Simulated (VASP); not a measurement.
Here is a VASP 6.6.1 calculation.

File INCAR:

```
SYSTEM = NbTe2
ALGO     = Normal         ! electronic algorithm
EDIFF    = 1E-7           ! SCF threshold, eV
EDIFFG   = -0.005         ! ionic threshold
ENCUT    = 600            ! plane-wave cutoff, eV
IBRION   = 2              ! ionic algorithm
ISIF     = 3              ! what is computed and relaxed
ISMEAR   = -1             ! smearing method
LASPH    = .TRUE.         ! aspherical terms in the spheres
LCHARG   = .FALSE.        ! write CHGCAR
LREAL    = .FALSE.        ! projectors in reciprocal space
LWAVE    = .FALSE.        ! write WAVECAR
NELM     = 100            ! most SCF steps
NSW      = 80             ! ionic steps
PREC     = Accurate       ! precision mode
SIGMA    = 0.1            ! smearing width, eV
```

KPOINTS

```
k-points
0
G
  9 9 4
  0 0 0
```

File POSCAR:

```
NbTe2
1.0
    3.7204640000      0.0000000000      0.0000000000
   -1.8602320000      3.2220160000      0.0000000000
    0.0000000000      0.0000000000      7.1482660000
Nb Te
1 2
Direct
    0.0000000000      0.0000000000      0.0000000000
    0.6666666667      0.3333333333      0.7456320000
    0.3333333333      0.6666666667      0.2543680000
```

Potentials or basis: VASP PAW LDA potentials, release 64 (Nb_sv, Te).

Command:

```console
$ cat potpaw_LDA.64/Nb_sv/POTCAR potpaw_LDA.64/Te/POTCAR > POTCAR
$ mpirun -np 1 vasp_std > vasp.out
```

Problem. Predict the space group after relaxing (to 0.05 Å).

Solution. P-3m1 (No. 164).

Problem. Predict the relaxed cell.

Solution. a = 3.612 Å, b = 3.612 Å, c = 6.583 Å, α = 90.00°, β = 90.00°, γ = 120.00°.

Problem. What does it give for the relaxed volume?

Solution. 24.80 Å³/atom.

Final structure:
```cif
data_structure
_symmetry_space_group_name_H-M 'P 1'
_symmetry_Int_Tables_number 1
_cell_length_a 3.6125
_cell_length_b 3.6125
_cell_length_c 6.5826
_cell_angle_alpha 90.000
_cell_angle_beta 90.000
_cell_angle_gamma 120.000
_cell_volume 74.39
loop_
_atom_site_label
_atom_site_type_symbol
_atom_site_fract_x
_atom_site_fract_y
_atom_site_fract_z
_atom_site_occupancy
Nb1 Nb 0.00000 0.00000 0.00000 1
Te1 Te 0.66667 0.33333 0.72382 1
Te2 Te 0.33333 0.66667 0.27618 1
```

The LDA cell relaxation behind this (3 atoms in its input) needed 6.3 min (wall time) on one MPI rank of AMD EPYC 9R45 (Zen 5). The host was shared, so the time is rough.
